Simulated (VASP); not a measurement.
# GaN (Cm) in VASP: a series of runs

GaN is run at these levels: r2SCAN; tasks: single point.

Program: VASP 6.6.1. These are calculated values, not measurements. Logs are shortened: lines on timing, memory, paths and dates and some standing lists are left out, and cuts for length are marked.

**1. The cell of the first run**

It takes space group Cm (No. 8, monoclinic). Conventional cell: a = 5.509 Å, b = 3.180 Å, c = 15.823 Å, α = 90.00°, β = 100.02°, γ = 90.00°. Within 2.6 Å of Ga (site symmetry m) lie 4 N at 1.95 Å. Within 2.6 Å of Ga (site symmetry m) lie 4 N at 1.95 Å. Within 2.6 Å of Ga (site symmetry m) lie 4 N at 1.95 Å. Ga (site symmetry m) has 4 N at 1.95 Å within 2.6 Å. Ga (site symmetry m) has 4 N at 1.95 Å within 2.6 Å. Within 2.6 Å of Ga (site symmetry m) lie 5 N at 1.95 to 2.51 Å. N (site symmetry m) has 4 Ga at 1.95 Å within 2.6 Å. N (site symmetry m) has 4 Ga at 1.95 Å within 2.6 Å.

**2. Single point, r2SCAN (the part above a cut slid along it)**

The input, POSCAR:

```
GaN
1.0
    2.2489367689     -2.2489367689      0.0000000000
    2.2489367689      0.0000000000     -2.2489367689
   11.2446838445      7.8712786912      7.8712786912
Ga N
6 6
Direct
    0.8021000000     -0.1979000000      0.3958000000
    0.2187666667      0.2187666667      0.2291333333
    0.3854333333      0.3854333333      0.5624666667
    0.5521000000      0.5521000000      0.8958000000
   -0.0312333333     -0.0312333333      0.7291333333
    0.6354333333      0.6354333333      0.0624666667
    0.4479333333      0.4479333333      0.4374666667
    0.8646000000      0.8646000000      0.2708000000
    0.0312666667      0.0312666667      0.6041333333
    0.1979333333      0.1979333333      0.9374666667
   -0.3854000000     -0.3854000000      0.7708000000
    0.2812666667      0.2812666667      0.1041333333
```

The input, INCAR.step1:

```
SYSTEM = GaN
PREC = Accurate ; ENCUT = 520
ISMEAR = 0 ; SIGMA = 0.05
LREAL = .False. ; LASPH = .True.
NELM = 60 ; NBANDS = 66
GGA = PE ; ALGO = Normal
EDIFF = 1E-4 ; LWAVE = .True.
LCHARG = .False.
```

The input, INCAR.step2:

```
SYSTEM = GaN
PREC = Accurate ; ENCUT = 520
EDIFF = 1E-7 ; ISMEAR = 0
SIGMA = 0.05 ; LREAL = .False.
LASPH = .True. ; NELM = 60
ALGO = Normal ; ISIF = 2
LWAVE = .False. ; LCHARG = .False.
METAGGA = R2SCAN ; LMIXTAU = .True.
NBANDS = 66 ; ISTART = 1
```

The input, KPOINTS:

```
Automatic mesh
0
Gamma
  10 10 2
  0 0 0
```

Potentials or basis: VASP PAW PBE potentials, release 64 (Ga_d, N).

Command:

```
$ cat potpaw_PBE.64/Ga_d/POTCAR potpaw_PBE.64/N/POTCAR > POTCAR
$ cp INCAR.step1 INCAR
$ mpirun -np 1 vasp_std > vasp.out
$ cp INCAR.step2 INCAR
$ mpirun -np 1 vasp_std > vasp.out
```

OUTCAR:

```text
SYSTEM = GaN
   PREC = Accurate
   ENCUT = 520
   EDIFF = 1E-7
   ISMEAR = 0
   LREAL = .False.
   LASPH = .True.
   NELM = 60
   ISIF = 2
   METAGGA = R2SCAN
   ISTART = 1

 ion  position               nearest neighbor table
   1  0.802  0.802  0.396-   8 1.95   7 1.95   7 1.95   7 1.95
   2  0.219  0.219  0.229-  12 1.95   8 1.95   8 1.95   8 1.95
   3  0.385  0.385  0.562-   9 1.95   9 1.95   9 1.95   7 1.95
   4  0.552  0.552  0.896-  11 1.95  10 1.95  10 1.95  10 1.95   6 2.75
   5  0.969  0.969  0.729-   9 1.95  11 1.95  11 1.95  11 1.95
   6  0.635  0.635  0.062-  12 1.95  12 1.95  12 1.95   4 2.75
   7  0.448  0.448  0.437-   3 1.95   1 1.95   1 1.95   1 1.95
   8  0.865  0.865  0.271-   1 1.95   2 1.95   2 1.95   2 1.95
   9  0.031  0.031  0.604-   3 1.95   3 1.95   3 1.95   5 1.95
  10  0.198  0.198  0.937-   4 1.95   4 1.95   4 1.95
  11  0.615  0.615  0.771-   4 1.95   5 1.95   5 1.95   5 1.95
  12  0.281  0.281  0.104-   6 1.95   6 1.95   6 1.95   2 1.95

  LATTYP: Found a face centered orthorhombic cell.
 ALAT       =     3.1804768795
 B/A-ratio  =     1.7320508076
 C/A-ratio  =     9.7979589712

  Lattice vectors:

 A1 = (  11.2446838445,   7.8712786912,   7.8712786912)
 A2 = (   8.9957470756,   7.8712786912,  10.1202154601)
 A3 = (   2.2489367689,  -2.2489367689,   0.0000000000)

Analysis of symmetry for initial positions (statically):
=====================================================================
 Subroutine PRICEL returns:
 Original cell was already a primitive cell.

 Routine SETGRP: Setting up the symmetry group for a
 face centered orthorhombic supercell.

 Subroutine GETGRP returns: Found  2 space group operations
 (whereof  2 operations were pure point group operations)
 out of a pool of  8 trial point group operations.

The static configuration has the point symmetry C_1h.

Analysis of symmetry for dynamics (positions and initial velocities):
=====================================================================
 Subroutine PRICEL returns:
 Original cell was already a primitive cell.

 Routine SETGRP: Setting up the symmetry group for a
 face centered orthorhombic supercell.

 Subroutine GETGRP returns: Found  2 space group operations
 (whereof  2 operations were pure point group operations)
 out of a pool of  8 trial point group operations.

The dynamic configuration has the point symmetry C_1h.

[... 143 lines left out ...]
   NSW    =      0    number of steps for IOM
   IBRION =     -1    ionic relax: 0-MD 1-quasi-New 2-CG
   NFREE  =      0    steps in history (QN), initial steepest desc. (CG)
   ISIF   =      2    stress and relaxation
   ISYM   =      2    0-nonsym 1-usesym 2-fastsym
   POTIM  = 0.5000    time-step for ionic-motion
   TEBEG  =    0.0;   TEEND  =   0.0 temperature during run
   PSTRESS=    0.0 pullay stress
   NELECT =     108.0000    total number of electrons
   NUPDOWN=      -1.0000    fix difference up-down
   EMIN   =  10.00;   EMAX   =-10.00  energy-range for DOS
   EFERMI =   0.00;   METHOD = LEGACY
   ISMEAR =     0;   SIGMA  =   0.05  broadening in eV -4-tet -1-fermi 0-gaus
   EFERMI_NEDOS =   21; number of points for ismear=-14 and -15
   IALGO  =     38    algorithm
   IMIX   =      4    mixing-type and parameters
     AMIX     =   0.40;   BMIX     =  1.00
     AMIX_MAG =   1.60;   BMIX_MAG =  1.00
  volume/ion in A,a.u.               =      11.37        76.76
  Fermi-wavevector in a.u.,A,eV,Ry     =   1.514183  2.861391 31.194768  2.292751
  Thomas-Fermi vector in A             =   2.623875
   LORBIT       =      0    0 simple, 1 ext, 2 COOP (PROOUT), +10 PAW based schemes
   METAGGA = R2SCAN    functional components
   LHFCALC =     F    Hartree Fock is set to
   AEXX    =    0.0000 exact exchange contribution
   IVDW    =     0    specifies the selected vdW correction
   LEPSILON=     F    determine dielectric tensor
   LRPA    =     F    only Hartree local field effects (RPA)
 non-spin polarized calculation
 Gauss-broadening in eV      SIGMA  =   0.05
  energy-cutoff  :      520.00
  volume of cell :      136.49
 maximum number of plane-waves:      3702
   NGX = 11   NGY = 11   NGZ = 59

 number of electron     107.9999979 magnetization

 Free energy of the ion-electron system (eV)
  ---------------------------------------------------
  ext. energy  EPLUGINS =         0.00000000
  ---------------------------------------------------
  free energy    TOTEN  =      -129.97519585 eV

  energy without entropy =     -129.97519585  energy(sigma->0) =     -129.97519585

 E-fermi :   5.6928     XC(G=0): -12.6950

 val. band max:        5.4026526463   @ k =   0.0000   0.0000   0.0000
 cond. band min:       6.9631156328   @ k =   0.0000   0.0000   0.0000
 fundamental gap:      1.5604629865
 Fermi energy:         5.6928330350

 k-point     1 :       0.0000    0.0000    0.0000
  band No.  band energies     occupation
      1     -11.8292      2.00000
      2     -11.4764      2.00000
      3     -11.2761      2.00000
      4     -10.9426      2.00000
      5     -10.7219      2.00000
      6     -10.3572      2.00000
[... 1645 lines left out ...]
     65      13.9363      0.00000
     66      14.1088      0.00000

 [... further k-points ...]
[... 5 lines left out ...]
  --------------------------------------------------------------------------------------
  -------------------------------------------------------------------------------------
  Total        3.7974861     -1.6853258     -1.6853258      1.1960704      1.6481132      1.1961741
  in kB       44.5752505    -19.7825138    -19.7825138     14.0395877     19.3457080     14.0408042
  external PRESSURE =       1.6700743 kB  Pullay stress =       0.0000000 kB

 VOLUME and BASIS-vectors are now :
 -----------------------------------------------------------------------------
  energy-cutoff  :      520.00
  volume of cell :      136.49
      direct lattice vectors                 reciprocal lattice vectors
     2.248936769 -2.248936769  0.000000000     0.129690915 -0.314963650  0.129690915
     2.248936769  0.000000000 -2.248936769     0.129690915  0.129690915 -0.314963650
    11.244683845  7.871278691  7.871278691     0.037054547  0.037054547  0.037054547

 POSITION                                       TOTAL-FORCE (eV/Angst)
 -----------------------------------------------------------------------------------
      8.05839      1.31158      1.31158         0.085420      0.083596      0.083596
      3.56052      1.31158      1.31158         0.212957      0.097417      0.097417
      8.05839      3.56052      3.56052         0.082273      0.082720      0.082720
     12.55626      5.80945      5.80945        -0.709643     -0.100913     -0.100913
     12.55626      3.56052      3.56052         0.096609      0.091749      0.091749
      3.56052     -0.93736     -0.93736        -0.129894     -0.222348     -0.222348
      6.93392      2.43605      2.43605        -0.083010     -0.086630     -0.086630
      6.93392      0.18711      0.18711        -0.056348     -0.071730     -0.071730
      6.93392      4.68499      4.68499        -0.086487     -0.087955     -0.087955
     11.43180      6.93392      6.93392         0.068907      0.396877      0.396877
     11.43180      4.68499      4.68499        -0.111335     -0.135184     -0.135184
      2.43605      0.18711      0.18711         0.630551     -0.047600     -0.047600
 -----------------------------------------------------------------------------------
    total drift:                               -0.073641     -0.069086     -0.069086

  FREE ENERGIE OF THE ION-ELECTRON SYSTEM (eV)
  ---------------------------------------------------
  free  energy   TOTEN  =      -129.9751958490 eV

  energy  without entropy=     -129.9751958490  energy(sigma->0) =     -129.97519585
```

OUTCAR.step1:

```text
SYSTEM = GaN
   PREC = Accurate
   ENCUT = 520
   ISMEAR = 0
   LREAL = .False.
   LASPH = .True.
   NELM = 60
[... 1939 lines left out ...]
     11.43180      6.93392      6.93392         0.131607      0.398822      0.398822
     11.43180      4.68499      4.68499        -0.112939     -0.136420     -0.136420
      2.43605      0.18711      0.18711         0.578007     -0.044628     -0.044628
 -----------------------------------------------------------------------------------
    total drift:                               -0.001565     -0.000368     -0.000368

  FREE ENERGIE OF THE ION-ELECTRON SYSTEM (eV)
  ---------------------------------------------------
  free  energy   TOTEN  =       -71.5402003220 eV

  energy  without entropy=      -71.5402003220  energy(sigma->0) =      -71.54020032
```

Run time: 16 min. Hardware: 1 thread of Intel Xeon 6975P-C (Granite Rapids), shared host; peak memory 0.52 GiB.

Results:

```
Free energy            : -129.9752 eV
Pressure               : 0.2 GPa
Largest force          : 0.724 eV/Å
Band gap on the k mesh : 1.56 eV
```

Forces on the atoms (eV/Å):
```
Ga   0.085  0.084  0.084
Ga   0.213  0.097  0.097
Ga   0.082  0.083  0.083
Ga  -0.710 -0.101 -0.101
Ga   0.097  0.092  0.092
Ga  -0.130 -0.222 -0.222
N   -0.083 -0.087 -0.087
N   -0.056 -0.072 -0.072
N   -0.086 -0.088 -0.088
N    0.069  0.397  0.397
N   -0.111 -0.135 -0.135
N    0.631 -0.048 -0.048
```

Caveat: the cell differs from its parent crystal (the part above a cut slid along it); the stress differs along the axes, from -2 to 4 GPa; the PAW data sets were made with another functional, which shifts forces and pressure a little. A k mesh can miss the band edges.

**3. Single point, r2SCAN (the part above a cut slid along it)**

The input, POSCAR:

```
GaN
1.0
    2.2489367689     -2.2489367689      0.0000000000
    2.2489367689      0.0000000000     -2.2489367689
   12.7438250946      7.1217080661      7.1217080661
Ga N
6 6
Direct
    0.6701798600     -0.3298201400      0.3958000000
    0.1423965267      0.1423965267      0.2291333333
    0.1979631933      0.1979631933      0.5624666667
    0.2535298600      0.2535298600      0.8958000000
   -0.2742534733     -0.2742534733      0.7291333333
    0.6146131933      0.6146131933      0.0624666667
    0.3021256933      0.3021256933      0.4374666667
    0.7743423600      0.7743423600      0.2708000000
   -0.1700909733     -0.1700909733      0.6041333333
   -0.1145243067     -0.1145243067      0.9374666667
   -0.6423076400     -0.6423076400      0.7708000000
    0.2465590267      0.2465590267      0.1041333333
```

The input, INCAR.step1:

```
ALGO     = Normal         # electronic algorithm
EDIFF    = 1E-4           # SCF threshold, eV
ENCUT    = 520            # plane-wave cutoff, eV
GGA      = PE             # functional
ISMEAR   = 0              # smearing method
LASPH    = True           # aspherical terms in the spheres
LCHARG   = False          # write CHGCAR
LREAL    = False          # projectors in reciprocal space
LWAVE    = True           # write WAVECAR
NBANDS   = 66             # bands
NELM     = 80             # most SCF steps
PREC     = Accurate       # precision mode
SIGMA    = 0.05           # smearing width, eV
```

The input, INCAR.step2:

```
ALGO     = Normal         # electronic algorithm
EDIFF    = 1E-6           # SCF threshold, eV
ENCUT    = 520            # plane-wave cutoff, eV
ISIF     = 2              # what is computed and relaxed
ISMEAR   = 0              # smearing method
ISTART   = 1            
LASPH    = True           # aspherical terms in the spheres
LCHARG   = True           # write CHGCAR
LELF     = True           # ELF
LMIXTAU  = True         
LREAL    = False          # projectors in reciprocal space
LVHAR    = True         
LWAVE    = False          # write WAVECAR
METAGGA  = R2SCAN         # meta-GGA
NBANDS   = 66             # bands
NELM     = 80             # most SCF steps
PREC     = Accurate       # precision mode
SIGMA    = 0.05           # smearing width, eV
```

The input, KPOINTS:

```
k-points
0
Gamma
  10 10 2
```

Potentials or basis: VASP PAW PBE potentials, release 64 (Ga_d, N).

Command:

```
$ cat potpaw_PBE.64/Ga_d/POTCAR potpaw_PBE.64/N/POTCAR > POTCAR
$ cp INCAR.step1 INCAR
$ mpirun -np 1 vasp_std > vasp.out
$ cp INCAR.step2 INCAR
$ mpirun -np 1 vasp_std > vasp.out
```

Run time: 15 min. Hardware: 1 thread of Intel Xeon 6975P-C (Granite Rapids), shared host; peak memory 0.53 GiB.

It converged, with:

- Free energy: -130.7421 eV
- Pressure: 0.1 GPa
- Largest force: 1.486 eV/Å
- Band gap on the k mesh: 1.90 eV

Forces on the atoms (eV/Å):
```
Ga   0.051  0.058  0.058
Ga   0.084  0.068  0.068
Ga   0.070  0.061  0.061
Ga   0.062 -0.175 -0.175
Ga   0.076  0.052  0.052
Ga   0.473 -0.816 -0.816
N   -0.059 -0.057 -0.057
N   -0.030 -0.060 -0.060
N   -0.066 -0.058 -0.058
N   -0.539  0.980  0.980
N   -0.167 -0.037 -0.037
N    0.044 -0.015 -0.015
```

Stress tensor (GPa, compression positive):
```
 1.32  1.67  1.67
 1.67 -0.54 -2.73
 1.67 -2.73 -0.54
```

Levels at points of the mesh, in eV from the valence-band top:
```csv
k point,band 51,band 52,band 53,band 54,band 55,band 56,band 57,band 58
"(0.00, 0.00, 0.00)",-0.33,-0.15,-0.02,0.00,1.90,3.52,3.66,4.78
"(0.50, 0.00, 0.00)",-1.71,-1.59,-1.27,-1.12,3.96,4.18,4.42,5.44
"(0.50, 0.50, 0.00)",-1.70,-1.59,-1.10,-0.80,3.24,4.50,4.71,5.30
"(0.00, 0.00, 0.50)",-0.34,-0.25,-0.10,-0.04,2.48,2.69,4.35,4.41
"(0.50, 0.00, 0.50)",-1.79,-1.55,-1.24,-0.99,3.72,4.28,4.83,4.93
"(0.50, 0.50, 0.50)",-1.51,-1.36,-1.16,-0.96,3.40,3.96,5.31,5.54
```

Caveat: the cell differs from its parent crystal (the part above a cut slid along it); the PAW data sets were made with another functional, which shifts forces and pressure a little.
